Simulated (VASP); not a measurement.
A run of VASP 6.6.1 is set up as follows.

The input INCAR:

```
SYSTEM = MgAu
PREC = Accurate
ENCUT = 520
EDIFF = 1E-6
ISMEAR = -1
SIGMA = 0.05
LREAL = .FALSE.
LASPH = .TRUE.
NELM = 150
ALGO = Normal
ISIF = 2
LWAVE = .FALSE.
LCHARG = .TRUE.
LNONCOLLINEAR = .TRUE.
MAGMOM = 0 0 0 0 0 0
LORBIT = 11
LSORBIT = .TRUE.
GGA_COMPAT = .FALSE.
LORBMOM = .TRUE.
LMAXMIX = 4
GGA = PE
LVHAR = .TRUE.
NBANDS = 25
```

Contents of KPOINTS:

```
Automatic mesh
0
G
  13 13 13
  0 0 0
```

File POSCAR:

```
MgAu
1.0
    3.2590000000      0.0000000000      0.0000000000
    0.0000000000      3.2590000000      0.0000000000
    0.0000000000      0.0000000000      3.2590000000
Mg Au
1 1
Direct
    0.5000000000      0.5000000000      0.5000000000
    0.0000000000      0.0000000000      0.0000000000
```

Potentials or basis: VASP PAW PBE potentials, release 64 (Mg, Au).

Run with:

```bash
$ cat potpaw_PBE.64/Mg/POTCAR potpaw_PBE.64/Au/POTCAR > POTCAR
$ mpirun -np 1 vasp_ncl > vasp.out
```

(1) Estimate the pressure.

(2) Estimate the net moment.

## Answers

(1) 2.8 GPa.

(2) 0.00 μB per cell.

The PBE single point with spin-orbit coupling behind this (2 atoms in its input) needed 34 s of wall time on one MPI rank of Intel Xeon 6975P-C (Granite Rapids). The host was shared with other jobs, which can slow a run.
